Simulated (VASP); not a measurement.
# H4BrN in VASP: a series of runs, part 2 of 2

VASP 6.6.1. The steps go on from the part before.

**6. Single point, PBEsol**

This run uses another cell than the first one, of 10.81 Å³/atom, 1.013 times its volume.

INCAR

```
SYSTEM = H4BrN
  ALGO = Normal
  EDIFF = 1E-6
  ENCUT = 520
  GGA = PS
  ISIF = 2
  ISMEAR = 0
  LASPH = .TRUE.
  LCHARG = .FALSE.
  LREAL = .FALSE.
  LWAVE = .FALSE.
  NBANDS = 17
  NELM = 60
  PREC = Accurate
  SIGMA = 0.02
```

KPOINTS

```
k-points
0
G
  5 5 5
  0 0 0
```

POSCAR

```
H4BrN
1.0
    4.0266666667      0.0000000000      0.0000000000
    0.0000000000      4.0266666667      0.0000000000
    0.0000000000      0.0000000000      4.0000000000
H Br N
4 1 1
Direct
    0.1480000000      0.1480000000      0.1480000000
    0.1480000000      0.8520000000      0.8520000000
    0.8520000000      0.8520000000      0.1480000000
    0.8520000000      0.1480000000      0.8520000000
    0.5000000000      0.5000000000      0.5000000000
    0.0000000000      0.0000000000      0.0000000000
```

Potentials or basis: VASP PAW PBE potentials, release 64 (H, Br, N).

Run with:

```
$ cat potpaw_PBE.64/H/POTCAR potpaw_PBE.64/Br/POTCAR potpaw_PBE.64/N/POTCAR > POTCAR
$ mpirun -np 1 vasp_std > vasp.out
```

OUTCAR:

```text
SYSTEM = H4BrN
   EDIFF = 1E-6
   ENCUT = 520
   GGA = PS
   ISIF = 2
   ISMEAR = 0
   LASPH = .TRUE.
   LREAL = .FALSE.
   NELM = 60
   PREC = Accurate

 ion  position               nearest neighbor table
   1  0.148  0.148  0.148-   6 1.03
   2  0.148  0.852  0.852-   6 1.03
   3  0.852  0.852  0.148-   6 1.03
   4  0.852  0.148  0.852-   6 1.03
   5  0.500  0.500  0.500-
   6  0.000  0.000  0.000-   1 1.03   2 1.03   3 1.03   4 1.03

  LATTYP: Found a simple tetragonal cell.
 ALAT       =     4.0266666667
 C/A-ratio  =     0.9933774834

  Lattice vectors:

 A1 = (   4.0266666667,   0.0000000000,   0.0000000000)
 A2 = (   0.0000000000,   4.0266666667,   0.0000000000)
 A3 = (   0.0000000000,   0.0000000000,   4.0000000000)

Analysis of symmetry for initial positions (statically):
=====================================================================
 Subroutine PRICEL returns:
 Original cell was already a primitive cell.

 Routine SETGRP: Setting up the symmetry group for a
 simple tetragonal supercell.

 Subroutine GETGRP returns: Found  8 space group operations
 (whereof  8 operations were pure point group operations)
 out of a pool of 16 trial point group operations.

The static configuration has the point symmetry D_2d.

Analysis of symmetry for dynamics (positions and initial velocities):
=====================================================================
 Subroutine PRICEL returns:
 Original cell was already a primitive cell.

 Routine SETGRP: Setting up the symmetry group for a
 simple tetragonal supercell.

 Subroutine GETGRP returns: Found  8 space group operations
 (whereof  8 operations were pure point group operations)
 out of a pool of 16 trial point group operations.

The dynamic configuration has the point symmetry D_2d.

 Subroutine INISYM returns: Found  8 space group operations
 (whereof  8 operations are pure point group operations),
 and found     1 'primitive' translations

----------------------------------------------------------------------------------------

                                     Primitive cell

  volume of cell :      64.8562

  direct lattice vectors                    reciprocal lattice vectors
     4.026666667  0.000000000  0.000000000     0.248344371  0.000000000  0.000000000
     0.000000000  4.026666667  0.000000000     0.000000000  0.248344371  0.000000000
     0.000000000  0.000000000  4.000000000     0.000000000  0.000000000  0.250000000

  length of vectors
     4.026666667  4.026666667  4.000000000     0.248344371  0.248344371  0.250000000

  position of ions in fractional coordinates (direct lattice)
     0.148000000  0.148000000  0.148000000
     0.148000000  0.852000000  0.852000000
     0.852000000  0.852000000  0.148000000
     0.852000000  0.148000000  0.852000000
     0.500000000  0.500000000  0.500000000
     0.000000000  0.000000000  0.000000000

  ion indices of the primitive-cell ions
   primitive index   ion index
                 1           1
                 2           2
[... 28 lines left out ...]

 Found     18 irreducible k-points:

 Following reciprocal coordinates:
            Coordinates               Weight
  0.000000  0.000000  0.000000      1.000000
  0.200000  0.000000  0.000000      4.000000
  0.400000  0.000000  0.000000      4.000000
  0.200000  0.200000  0.000000      4.000000
  0.400000  0.200000  0.000000      8.000000
  0.400000  0.400000  0.000000      4.000000
[... 10 lines left out ...]
  0.400000  0.200000  0.400000     16.000000
  0.400000  0.400000  0.400000      8.000000
   k-points           NKPTS =     18   k-points in BZ     NKDIM =     18   number of bands    NBANDS=     17
   number of dos      NEDOS =    301   number of ions     NIONS =      6
   total plane-waves  NPLWV =  27000
   dimension x,y,z NGX =    30 NGY =   30 NGZ =   30
   dimension x,y,z NGXF=    60 NGYF=   60 NGZF=   60
   ions per type =               4   1   1
   NGX,Y,Z   is equivalent  to a cutoff of  12.39, 12.39, 12.47 a.u.
   NGXF,Y,Z  is equivalent  to a cutoff of  24.77, 24.77, 24.94 a.u.
 SYSTEM =  H4BrN
   PREC   = accura    normal or accurate (medium, high low for compatibility)
   ISTART =      0    job   : 0-new  1-cont  2-samecut
   ICHARG =      2    charge: 1-file 2-atom 10-const
   ISPIN  =      1    spin polarized calculation?
   LNONCOLLINEAR =      F non collinear calculations
   LSORBIT =      F    spin-orbit coupling
   LASPH  =      T    aspherical Exc in radial PAW
   ENCUT  =  520.0 eV  38.22 Ry    6.18 a.u.   7.49  7.49  7.44*2*pi/ulx,y,z
   NELM   =     60;   NELMIN=  2; NELMDL= -5     # of ELM steps
   EDIFF  = 0.1E-05   stopping-criterion for ELM
   LREAL  =      F    real-space projection
   EDIFFG = 0.1E-04   stopping-criterion for IOM
   NSW    =      0    number of steps for IOM
   IBRION =     -1    ionic relax: 0-MD 1-quasi-New 2-CG
   NFREE  =      0    steps in history (QN), initial steepest desc. (CG)
   ISIF   =      2    stress and relaxation
   ISYM   =      2    0-nonsym 1-usesym 2-fastsym
   POTIM  = 0.5000    time-step for ionic-motion
   TEBEG  =    0.0;   TEEND  =   0.0 temperature during run
   PSTRESS=    0.0 pullay stress
   NELECT =      16.0000    total number of electrons
   NUPDOWN=      -1.0000    fix difference up-down
   EMIN   =  10.00;   EMAX   =-10.00  energy-range for DOS
   EFERMI =   0.00;   METHOD = LEGACY
   ISMEAR =     0;   SIGMA  =   0.02  broadening in eV -4-tet -1-fermi 0-gaus
   EFERMI_NEDOS =   21; number of points for ismear=-14 and -15
   IALGO  =     38    algorithm
   IMIX   =      4    mixing-type and parameters
     AMIX     =   0.40;   BMIX     =  1.00
     AMIX_MAG =   1.60;   BMIX_MAG =  1.00
  volume/ion in A,a.u.               =      10.81        72.95
  Fermi-wavevector in a.u.,A,eV,Ry     =   1.026749  1.940275 14.343451  1.054214
  Thomas-Fermi vector in A             =   2.160658
   LORBIT       =      0    0 simple, 1 ext, 2 COOP (PROOUT), +10 PAW based schemes
   GGA     = PS    functional components
   LHFCALC =     F    Hartree Fock is set to
   AEXX    =    0.0000 exact exchange contribution
   IVDW    =     0    specifies the selected vdW correction
   LEPSILON=     F    determine dielectric tensor
   LRPA    =     F    only Hartree local field effects (RPA)
 non-spin polarized calculation
 Gauss-broadening in eV      SIGMA  =   0.02
  energy-cutoff  :      520.00
  volume of cell :       64.86
 maximum number of plane-waves:      1767
 NGX is ok and might be reduce to    30
   NGX = 15   NGY = 15   NGZ = 15

 number of electron      15.9999988 magnetization

 Free energy of the ion-electron system (eV)
  ---------------------------------------------------
  ext. energy  EPLUGINS =         0.00000000
  ---------------------------------------------------
  free energy    TOTEN  =       -27.11264480 eV

  energy without entropy =      -27.11264480  energy(sigma->0) =      -27.11264480

 E-fermi :  -0.3985     XC(G=0):  -8.3717

 val. band max:       -0.5047314942   @ k =   0.4000   0.4000   0.0000
 cond. band min:       3.5453626835   @ k =   0.0000   0.0000   0.0000
 fundamental gap:      4.0500941777
 Fermi energy:        -0.3985111435

 k-point     1 :       0.0000    0.0000    0.0000
  band No.  band energies     occupation
      1     -18.7672      2.00000
      2     -13.1584      2.00000
      3      -8.0360      2.00000
      4      -8.0360      2.00000
      5      -7.9764      2.00000
      6      -0.5882      2.00000
[... 337 lines left out ...]
      4      -8.2372      2.00000
      5      -8.1993      2.00000
      6      -1.8046      2.00000
[... 9 lines left out ...]
     16      14.8964      0.00000
     17      14.9420      0.00000

------------------------ aborting loop because EDIFF is reached ----------------------------------------

  FORCE on cell =-STRESS in cart. coord.  units (eV):
  Direction    XX          YY          ZZ          XY          YZ          ZX
  --------------------------------------------------------------------------------------
  -------------------------------------------------------------------------------------
  Total        0.4585160      0.4585160      0.5751107      0.0000000      0.0000000      0.0000000
  in kB       11.3269686     11.3269686     14.2072708      0.0000000      0.0000000      0.0000000
  external PRESSURE =      12.2870693 kB  Pullay stress =       0.0000000 kB

 VOLUME and BASIS-vectors are now :
 -----------------------------------------------------------------------------
  energy-cutoff  :      520.00
  volume of cell :       64.86
      direct lattice vectors                 reciprocal lattice vectors
     4.026666667  0.000000000  0.000000000     0.248344371  0.000000000  0.000000000
     0.000000000  4.026666667  0.000000000     0.000000000  0.248344371  0.000000000
     0.000000000  0.000000000  4.000000000     0.000000000  0.000000000  0.250000000

 POSITION                                       TOTAL-FORCE (eV/Angst)
 -----------------------------------------------------------------------------------
      0.59595      0.59595      0.59200         0.350214      0.350214      0.378653
      0.59595      3.43072      3.40800         0.350214     -0.350214     -0.378653
      3.43072      3.43072      0.59200        -0.350214     -0.350214      0.378653
      3.43072      0.59595      3.40800        -0.350214      0.350214     -0.378653
      2.01333      2.01333      2.00000        -0.000000      0.000000      0.000000
      0.00000      0.00000      0.00000        -0.000000      0.000000      0.000000
 -----------------------------------------------------------------------------------
    total drift:                               -0.000000     -0.000000      0.000000

  FREE ENERGIE OF THE ION-ELECTRON SYSTEM (eV)
  ---------------------------------------------------
  free  energy   TOTEN  =       -27.1126448026 eV

  energy  without entropy=      -27.1126448026  energy(sigma->0) =      -27.11264480
```

Run time: 16 s. Hardware: 1 thread of Intel Xeon 6975P-C, shared host; peak memory 0.17 GiB.

Results:

```yaml
Free_energy: -27.1126 eV
Pressure: 1.2 GPa
Largest_force: 0.623 eV/Å
Band_gap_on_the_k_mesh: 4.05 eV, indirect (least direct gap 4.10 eV)
```

Forces on the atoms (eV/Å):
```
H    0.350  0.350  0.379
H    0.350 -0.350 -0.379
H   -0.350 -0.350  0.379
H   -0.350  0.350 -0.379
Br   0.000  0.000  0.000
N    0.000  0.000  0.000
```

Stress tensor (GPa, compression positive):
```
1.13 0.00 0.00
0.00 1.13 0.00
0.00 0.00 1.42
```

Caveat: the PAW data sets were made with another functional, which shifts forces and pressure a little.

**7. Overview**

```csv
cell,gap on the mesh (eV),pressure (GPa),largest force (eV/Å)
"a = 4.000 Å, 6 atoms",4.13,2.1,0.80
"a = 3.920, b = 3.920, c = 4.000 Å, 6 atoms",4.28,5.1,1.38
"a = 3.947, b = 3.947, c = 4.000 Å, 6 atoms",4.23,4.1,1.18
"a = 3.973, b = 3.973, c = 4.000 Å, 6 atoms",4.18,3.1,0.99
"a = 4.027, b = 4.027, c = 4.000 Å, 6 atoms",4.05,1.2,0.62
```

Alike in all rows: task single point; level PBEsol; potentials or basis VASP PAW PBE potentials, release 64 (H, Br, N); no spin polarisation; k mesh 5 × 5 × 5; cutoff (eV) 520; smearing gaussian 0.02 eV.

Caveats: the PAW data sets were made with another functional, which shifts forces and pressure a little.

Total energies depend on the potentials used, so only differences within one code and one set of settings carry meaning.
